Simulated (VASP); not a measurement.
# ZrPbO3 (R-3m) in VASP: single point with r2SCAN

Aim: the single point of ZrPbO3 with r2SCAN.

Program: VASP 6.6.1. These are calculated values, not measurements. Logs are shortened: lines on timing, memory, paths and dates and some standing lists are left out, and cuts for length are marked.

**1. The cell of the first run**

Symmetry: R-3m, No. 166, trigonal system. Conventional cell: a = 5.802 Å, b = 5.802 Å, c = 7.674 Å, α = 90.00°, β = 90.00°, γ = 120.00°. Zr (site symmetry -3m) has 6 O at 2.11 Å within 2.8 Å. Pb (site symmetry -3m) has 12 O at 2.90 to 3.06 Å and 6 Zr at 3.59 Å within 3.8 Å. Within 2.8 Å of O (site symmetry 2/m) lie 2 Zr at 2.11 Å.

**2. Single point, r2SCAN**

The input, POSCAR:

```
ZrPbO3
1.0
    4.2117270925      0.1093955089      0.1093955089
    0.1093955089      4.2117270925      0.1093955089
    0.1093955089      0.1093955089      4.2117270925
Zr Pb O
1 1 3
Direct
    0.0000000000      0.0000000000      0.0000000000
    0.5000000000      0.5000000000      0.5000000000
    0.5000000000      0.0000000000      0.0000000000
    0.0000000000      0.0000000000      0.5000000000
    0.0000000000      0.5000000000      0.0000000000
```

The input, INCAR.step1:

```
SYSTEM = ZrPbO3
PREC     = Accurate       ! precision mode
ENCUT    = 520            ! plane-wave cutoff, eV
ISMEAR   = 0              ! smearing method
SIGMA    = 0.05           ! smearing width, eV
LREAL    = .FALSE.        ! projectors in reciprocal space
LASPH    = .TRUE.         ! aspherical terms in the spheres
NELM     = 60             ! most SCF steps
NBANDS   = 30             ! bands
GGA      = PE             ! functional
ALGO     = Normal         ! electronic algorithm
EDIFF    = 1E-4           ! SCF threshold, eV
LWAVE    = .TRUE.         ! write WAVECAR
LCHARG   = .FALSE.        ! write CHGCAR
```

The input, INCAR.step2:

```
SYSTEM = ZrPbO3
PREC     = Accurate       ! precision mode
ENCUT    = 520            ! plane-wave cutoff, eV
EDIFF    = 1E-6           ! SCF threshold, eV
ISMEAR   = 0              ! smearing method
SIGMA    = 0.05           ! smearing width, eV
LREAL    = .FALSE.        ! projectors in reciprocal space
LASPH    = .TRUE.         ! aspherical terms in the spheres
NELM     = 60             ! most SCF steps
ALGO     = Normal         ! electronic algorithm
ISIF     = 2              ! what is computed and relaxed
LWAVE    = .FALSE.        ! write WAVECAR
LCHARG   = .FALSE.        ! write CHGCAR
METAGGA  = R2SCAN         ! meta-GGA
LMIXTAU  = .TRUE.       
NBANDS   = 30             ! bands
ISTART   = 1
```

The input, KPOINTS:

```
regular mesh
0
G
  6 6 6
  0 0 0
```

Potentials or basis: VASP PAW PBE potentials, release 64 (Zr_sv, Pb_d, O).

Started as:

```console
$ cat potpaw_PBE.64/Zr_sv/POTCAR potpaw_PBE.64/Pb_d/POTCAR potpaw_PBE.64/O/POTCAR > POTCAR
$ cp INCAR.step1 INCAR
$ mpirun -np 1 vasp_std > vasp.out
$ cp INCAR.step2 INCAR
$ mpirun -np 1 vasp_std > vasp.out
```

OUTCAR:

```text
SYSTEM = ZrPbO3
   PREC = Accurate
   ENCUT = 520
   EDIFF = 1E-6
   ISMEAR = 0
   LREAL = .FALSE.
   LASPH = .TRUE.
   NELM = 60
   ISIF = 2
   METAGGA = R2SCAN
   ISTART = 1

 ion  position               nearest neighbor table
   1  0.000  0.000  0.000-   3 2.11   4 2.11   5 2.11   4 2.11   5 2.11   3 2.11   2 3.59   2 3.59
                             2 3.59   2 3.59   2 3.59   2 3.59   2 3.84   2 3.84
   2  0.500  0.500  0.500-   3 2.90   5 2.90   3 2.90   4 2.90   4 2.90   5 2.90   1 3.59   1 3.59
                             1 3.59   1 3.59   1 3.59   1 3.59   1 3.84   1 3.84
   3  0.500  0.000  0.000-   1 2.11   1 2.11   2 2.90   2 2.90
   4  0.000  0.000  0.500-   1 2.11   1 2.11   2 2.90   2 2.90
   5  0.000  0.500  0.000-   1 2.11   1 2.11   2 2.90   2 2.90

  LATTYP: Found a trigonal (rhomboedric) cell.
 ALAT       =     4.2145675764
 COS(alpha) =     0.0525517938

  Lattice vectors:

 A1 = (   4.2117270925,   0.1093955089,   0.1093955089)
 A2 = (   0.1093955089,   4.2117270925,   0.1093955089)
 A3 = (   0.1093955089,   0.1093955089,   4.2117270925)

Analysis of symmetry for initial positions (statically):
=====================================================================
 Subroutine PRICEL returns:
 Original cell was already a primitive cell.

 Routine SETGRP: Setting up the symmetry group for a
 trigonal (rhombohedral) supercell.

 Subroutine GETGRP returns: Found 12 space group operations
 (whereof 12 operations were pure point group operations)
 out of a pool of 12 trial point group operations.

The static configuration has the point symmetry D_3d.

Analysis of symmetry for dynamics (positions and initial velocities):
=====================================================================
 Subroutine PRICEL returns:
 Original cell was already a primitive cell.

 Routine SETGRP: Setting up the symmetry group for a
 trigonal (rhombohedral) supercell.

 Subroutine GETGRP returns: Found 12 space group operations
 (whereof 12 operations were pure point group operations)
 out of a pool of 12 trial point group operations.

The dynamic configuration has the point symmetry D_3d.

 Subroutine INISYM returns: Found 12 space group operations
 (whereof 12 operations are pure point group operations),
 and found     1 'primitive' translations

----------------------------------------------------------------------------------------

                                     Primitive cell

  volume of cell :      74.5617

  direct lattice vectors                    reciprocal lattice vectors
     4.211727093  0.109395509  0.109395509     0.237744956 -0.006018860 -0.006018860
     0.109395509  4.211727093  0.109395509    -0.006018860  0.237744956 -0.006018860
     0.109395509  0.109395509  4.211727093    -0.006018860 -0.006018860  0.237744956

  length of vectors
     4.214567576  4.214567576  4.214567576     0.237897283  0.237897283  0.237897283

  position of ions in fractional coordinates (direct lattice)
     0.000000000  0.000000000  0.000000000
     0.500000000  0.500000000  0.500000000
     0.500000000  1.000000000  0.000000000
     0.000000000  0.000000000  0.500000000
     1.000000000  0.500000000  0.000000000

  ion indices of the primitive-cell ions
   primitive index   ion index
                 1           1
                 2           2
                 3           3
                 4           4
                 5           5

----------------------------------------------------------------------------------------

 KPOINTS: regular mesh

Automatic generation of k-mesh.
 Grid dimensions read from file:
 generate k-points for:    6    6    6

 Generating k-lattice:

  Cartesian coordinates                     Fractional coordinates (reciprocal lattice)
     0.039624159 -0.001003143 -0.001003143     0.166666667 -0.000000000  0.000000000
    -0.001003143  0.039624159 -0.001003143    -0.000000000  0.166666667  0.000000000
    -0.001003143 -0.001003143  0.039624159     0.000000000  0.000000000  0.166666667

  Length of vectors
     0.039649547  0.039649547  0.039649547

  Shift w.r.t. Gamma in fractional coordinates (k-lattice)
     0.000000000  0.000000000  0.000000000

 Subroutine IBZKPT returns following result:
 ===========================================

 Found     32 irreducible k-points:

 Following reciprocal coordinates:
            Coordinates               Weight
  0.000000  0.000000  0.000000      1.000000
  0.166667  0.000000  0.000000      6.000000
  0.333333  0.000000  0.000000      6.000000
  0.500000  0.000000  0.000000      3.000000
  0.166667  0.166667  0.000000      6.000000
  0.333333  0.166667  0.000000     12.000000
[... 16 lines left out ...]
  0.500000  0.500000  0.166667      6.000000
 -0.333333  0.500000  0.166667     12.000000
 [... further k-points ...]
   k-points           NKPTS =     32   k-points in BZ     NKDIM =     32   number of bands    NBANDS=     30
   number of dos      NEDOS =    301   number of ions     NIONS =      5
   total plane-waves  NPLWV =  32768
   dimension x,y,z NGX =    32 NGY =   32 NGZ =   32
   dimension x,y,z NGXF=    64 NGYF=   64 NGZF=   64
   ions per type =               1   1   3
   NGX,Y,Z   is equivalent  to a cutoff of  12.62, 12.62, 12.62 a.u.
   NGXF,Y,Z  is equivalent  to a cutoff of  25.25, 25.25, 25.25 a.u.
 SYSTEM =  ZrPbO3
   PREC   = accura    normal or accurate (medium, high low for compatibility)
   ISTART =      1    job   : 0-new  1-cont  2-samecut
   ICHARG =      0    charge: 1-file 2-atom 10-const
   ISPIN  =      1    spin polarized calculation?
   LNONCOLLINEAR =      F non collinear calculations
   LSORBIT =      F    spin-orbit coupling
   LASPH  =      T    aspherical Exc in radial PAW
   ENCUT  =  520.0 eV  38.22 Ry    6.18 a.u.   7.84  7.84  7.84*2*pi/ulx,y,z
   NELM   =     60;   NELMIN=  2; NELMDL=  0     # of ELM steps
   EDIFF  = 0.1E-05   stopping-criterion for ELM
   LREAL  =      F    real-space projection
   EDIFFG = 0.1E-04   stopping-criterion for IOM
   NSW    =      0    number of steps for IOM
   IBRION =     -1    ionic relax: 0-MD 1-quasi-New 2-CG
   NFREE  =      0    steps in history (QN), initial steepest desc. (CG)
   ISIF   =      2    stress and relaxation
   ISYM   =      2    0-nonsym 1-usesym 2-fastsym
   POTIM  = 0.5000    time-step for ionic-motion
   TEBEG  =    0.0;   TEEND  =   0.0 temperature during run
   PSTRESS=    0.0 pullay stress
   NELECT =      44.0000    total number of electrons
   NUPDOWN=      -1.0000    fix difference up-down
   EMIN   =  10.00;   EMAX   =-10.00  energy-range for DOS
   EFERMI =   0.00;   METHOD = LEGACY
   ISMEAR =     0;   SIGMA  =   0.05  broadening in eV -4-tet -1-fermi 0-gaus
   EFERMI_NEDOS =   21; number of points for ismear=-14 and -15
   IALGO  =     38    algorithm
   IMIX   =      4    mixing-type and parameters
     AMIX     =   0.40;   BMIX     =  1.00
     AMIX_MAG =   1.60;   BMIX_MAG =  1.00
  volume/ion in A,a.u.               =      14.91       100.63
  Fermi-wavevector in a.u.,A,eV,Ry     =   1.373158  2.594892 25.654625  1.885562
  Thomas-Fermi vector in A             =   2.498700
   LORBIT       =      0    0 simple, 1 ext, 2 COOP (PROOUT), +10 PAW based schemes
   METAGGA = R2SCAN    functional components
   LHFCALC =     F    Hartree Fock is set to
   AEXX    =    0.0000 exact exchange contribution
   IVDW    =     0    specifies the selected vdW correction
   LEPSILON=     F    determine dielectric tensor
   LRPA    =     F    only Hartree local field effects (RPA)
 non-spin polarized calculation
 Gauss-broadening in eV      SIGMA  =   0.05
  energy-cutoff  :      520.00
  volume of cell :       74.56
 maximum number of plane-waves:      2038
   NGX = 15   NGY = 15   NGZ = 15

 number of electron      44.0000002 magnetization

 Free energy of the ion-electron system (eV)
  ---------------------------------------------------
  ext. energy  EPLUGINS =         0.00000000
  ---------------------------------------------------
  free energy    TOTEN  =      -110.19836541 eV

  energy without entropy =     -110.19836541  energy(sigma->0) =     -110.19836541

 E-fermi :   5.1313     XC(G=0): -11.3840

 val. band max:        4.8519002772   @ k =   0.5000   0.5000   0.5000
 cond. band min:       7.4148711496   @ k =   0.5000   0.0000   0.0000
 fundamental gap:      2.5629708724
 Fermi energy:         5.1312702692

 k-point     1 :       0.0000    0.0000    0.0000
  band No.  band energies     occupation
      1     -43.9052      2.00000
      2     -21.3347      2.00000
      3     -21.3347      2.00000
      4     -21.2569      2.00000
      5     -12.8284      2.00000
      6     -12.4198      2.00000
[... 22 lines left out ...]
     29      12.4310      0.00000
     30      12.4310      0.00000

 k-point     2 :       0.1667    0.0000    0.0000
  band No.  band energies     occupation
      1     -43.9043      2.00000
      2     -21.3882      2.00000
      3     -21.3334      2.00000
      4     -21.2707      2.00000
      5     -12.7327      2.00000
      6     -12.3892      2.00000
[... 22 lines left out ...]
     29      12.4606      0.00000
     30      13.3028      0.00000

 k-point     3 :       0.3333    0.0000    0.0000
  band No.  band energies     occupation
      1     -43.9026      2.00000
      2     -21.5119      2.00000
      3     -21.3307      2.00000
      4     -21.2754      2.00000
      5     -12.6214      2.00000
      6     -12.3198      2.00000
[... 22 lines left out ...]
     29      12.5089      0.00000
     30      14.5762      0.00000

 k-point     4 :       0.5000    0.0000    0.0000
  band No.  band energies     occupation
      1     -43.9018      2.00000
      2     -21.5734      2.00000
      3     -21.3294      2.00000
      4     -21.2754      2.00000
      5     -12.5816      2.00000
      6     -12.2792      2.00000
[... 22 lines left out ...]
     29      12.5315      0.00000
     30      15.0463      0.00000

 k-point     5 :       0.1667    0.1667    0.0000
  band No.  band energies     occupation
      1     -43.9035      2.00000
      2     -21.3969      2.00000
      3     -21.3720      2.00000
      4     -21.2885      2.00000
      5     -12.6461      2.00000
      6     -12.2901      2.00000
[... 22 lines left out ...]
     29      12.8694      0.00000
     30      13.7601      0.00000
[... 526 lines left out ...]
     29      14.3451      0.00000
     30      16.0503      0.00000

 k-point    22 :      -0.1667    0.3333    0.1667
  band No.  band energies     occupation
      1     -43.9009      2.00000
      2     -21.5088      2.00000
      3     -21.3940      2.00000
      4     -21.3444      2.00000
      5     -12.3785      2.00000
      6     -12.1601      2.00000
[... 22 lines left out ...]
     29      13.7501      0.00000
     30      15.1282      0.00000

 k-point    23 :       0.5000    0.5000    0.1667
  band No.  band energies     occupation
      1     -43.8976      2.00000
      2     -21.5725      2.00000
      3     -21.5530      2.00000
      4     -21.3625      2.00000
      5     -12.3881      2.00000
      6     -11.7308      2.00000
[... 22 lines left out ...]
     29      14.3749      0.00000
     30      17.0423      0.00000

 k-point    24 :      -0.3333    0.5000    0.1667
  band No.  band energies     occupation
      1     -43.8984      2.00000
      2     -21.5665      2.00000
      3     -21.5002      2.00000
      4     -21.3627      2.00000
      5     -12.3540      2.00000
      6     -11.8421      2.00000
[... 22 lines left out ...]
     29      14.3716      0.00000
     30      16.5922      0.00000

 [... further k-points ...]
[... 5 lines left out ...]
  --------------------------------------------------------------------------------------
  -------------------------------------------------------------------------------------
  Total       -2.5190083     -2.5190083     -2.5190083     -1.5912311     -1.5912311     -1.5912311
  in kB      -54.1282687    -54.1282687    -54.1282687    -34.1922596    -34.1922596    -34.1922596
  external PRESSURE =     -54.1282687 kB  Pullay stress =       0.0000000 kB

 VOLUME and BASIS-vectors are now :
 -----------------------------------------------------------------------------
  energy-cutoff  :      520.00
  volume of cell :       74.56
      direct lattice vectors                 reciprocal lattice vectors
     4.211727093  0.109395509  0.109395509     0.237744956 -0.006018860 -0.006018860
     0.109395509  4.211727093  0.109395509    -0.006018860  0.237744956 -0.006018860
     0.109395509  0.109395509  4.211727093    -0.006018860 -0.006018860  0.237744956

 POSITION                                       TOTAL-FORCE (eV/Angst)
 -----------------------------------------------------------------------------------
      0.00000      0.00000      0.00000         0.000000     -0.000000      0.000000
      2.21526      2.21526      2.21526        -0.000000      0.000000     -0.000000
      2.10586      0.05470      0.05470        -0.000000      0.000000      0.000000
      0.05470      0.05470      2.10586         0.000000     -0.000000     -0.000000
      0.05470      2.10586      0.05470        -0.000000      0.000000     -0.000000
 -----------------------------------------------------------------------------------
    total drift:                                0.000000      0.000000     -0.000000

  FREE ENERGIE OF THE ION-ELECTRON SYSTEM (eV)
  ---------------------------------------------------
  free  energy   TOTEN  =      -110.1983654111 eV

  energy  without entropy=     -110.1983654111  energy(sigma->0) =     -110.19836541
```

Wall time 2.8 min (1 thread of Intel Xeon Platinum 8259CL at 2.50GHz (Skylake/Cascade Lake), shared host); peak memory 0.23 GiB.

What came out:

- Free energy: -110.1984 eV
- Pressure: -5.4 GPa
- Band gap on the k mesh: 2.56 eV, indirect (least direct gap 2.71 eV)

Caveat: the PAW data sets were made with another functional, which shifts forces and pressure a little; spin-orbit coupling is left out, which moves the levels of the heavy elements.
